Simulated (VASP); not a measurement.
Input of a VASP 6.6.1 run:

INCAR

```
SYSTEM = VSe2
ALGO = Normal
AMIX = 0.2
AMIX_MAG = 0.8
BMIX = 1E-4
BMIX_MAG = 1E-4
EDIFF = 1E-6
EDIFFG = -0.01
ENCUT = 600
GGA = PE
IBRION = 2
ISIF = 3
ISMEAR = 0
ISPIN = 2
IVDW = 12
KPAR = 4
LASPH = .TRUE.
LATTICE_CONSTRAINTS = .TRUE. .TRUE. .FALSE.
LCHARG = .FALSE.
LMAXMIX = 4
LORBIT = 11
LREAL = .FALSE.
LWAVE = .FALSE.
MAGMOM = 0 0 0 0 2 2
NELM = 150
NSW = 90
PREC = Accurate
SIGMA = 0.03
```

KPOINTS

```
k-points
0
G
  12 12 1
  0 0 0
```

The input POSCAR:

```
VSe2
1.0
    3.3550000000      0.0000000000      0.0000000000
   -1.6775000000      2.9055152300      0.0000000000
    0.0000000000      0.0000000000     27.2010000000
Se V
4 2
Direct
    0.6666666700      0.3333333300      0.3308701900
    0.3333333300      0.6666666700      0.4436234000
    0.6666666700      0.3333333300      0.5563766000
    0.3333333300      0.6666666700      0.6691298100
    0.0000000000      0.0000000000      0.3872467900
    0.0000000000      0.0000000000      0.6127532100
```

Potentials or basis: VASP PAW PBE potentials, release 64 (Se, V_sv).

The run is started by

```bash
$ cat potpaw_PBE.64/Se/POTCAR potpaw_PBE.64/V_sv/POTCAR > POTCAR
$ mpirun -np 4 vasp_std > vasp.out
```

Q: Predict the space group after relaxing (to 0.05 Å).

A: P-3m1 (No. 164).

Q: Estimate the relaxed volume.

A: 42.63 Å³/atom.

Final structure:
```
CELL_PARAMETERS angstrom
3.29497 0.00000 0.00000
-1.64748 2.85352 0.00000
0.00000 0.00000 27.20100
ATOMIC_POSITIONS crystal
Se 0.66667 0.33333 0.33166
Se 0.33333 0.66667 0.44791
Se 0.66667 0.33333 0.55209
Se 0.33333 0.66667 0.66834
V 0.00000 0.00000 0.39022
V 0.00000 0.00000 0.60978
```

The PBE+D3(BJ) cell relaxation behind this (6 atoms in its input) took 42 min (wall time) on 4 MPI ranks of AMD EPYC 7R13 (Zen 3). The host was shared with other jobs.
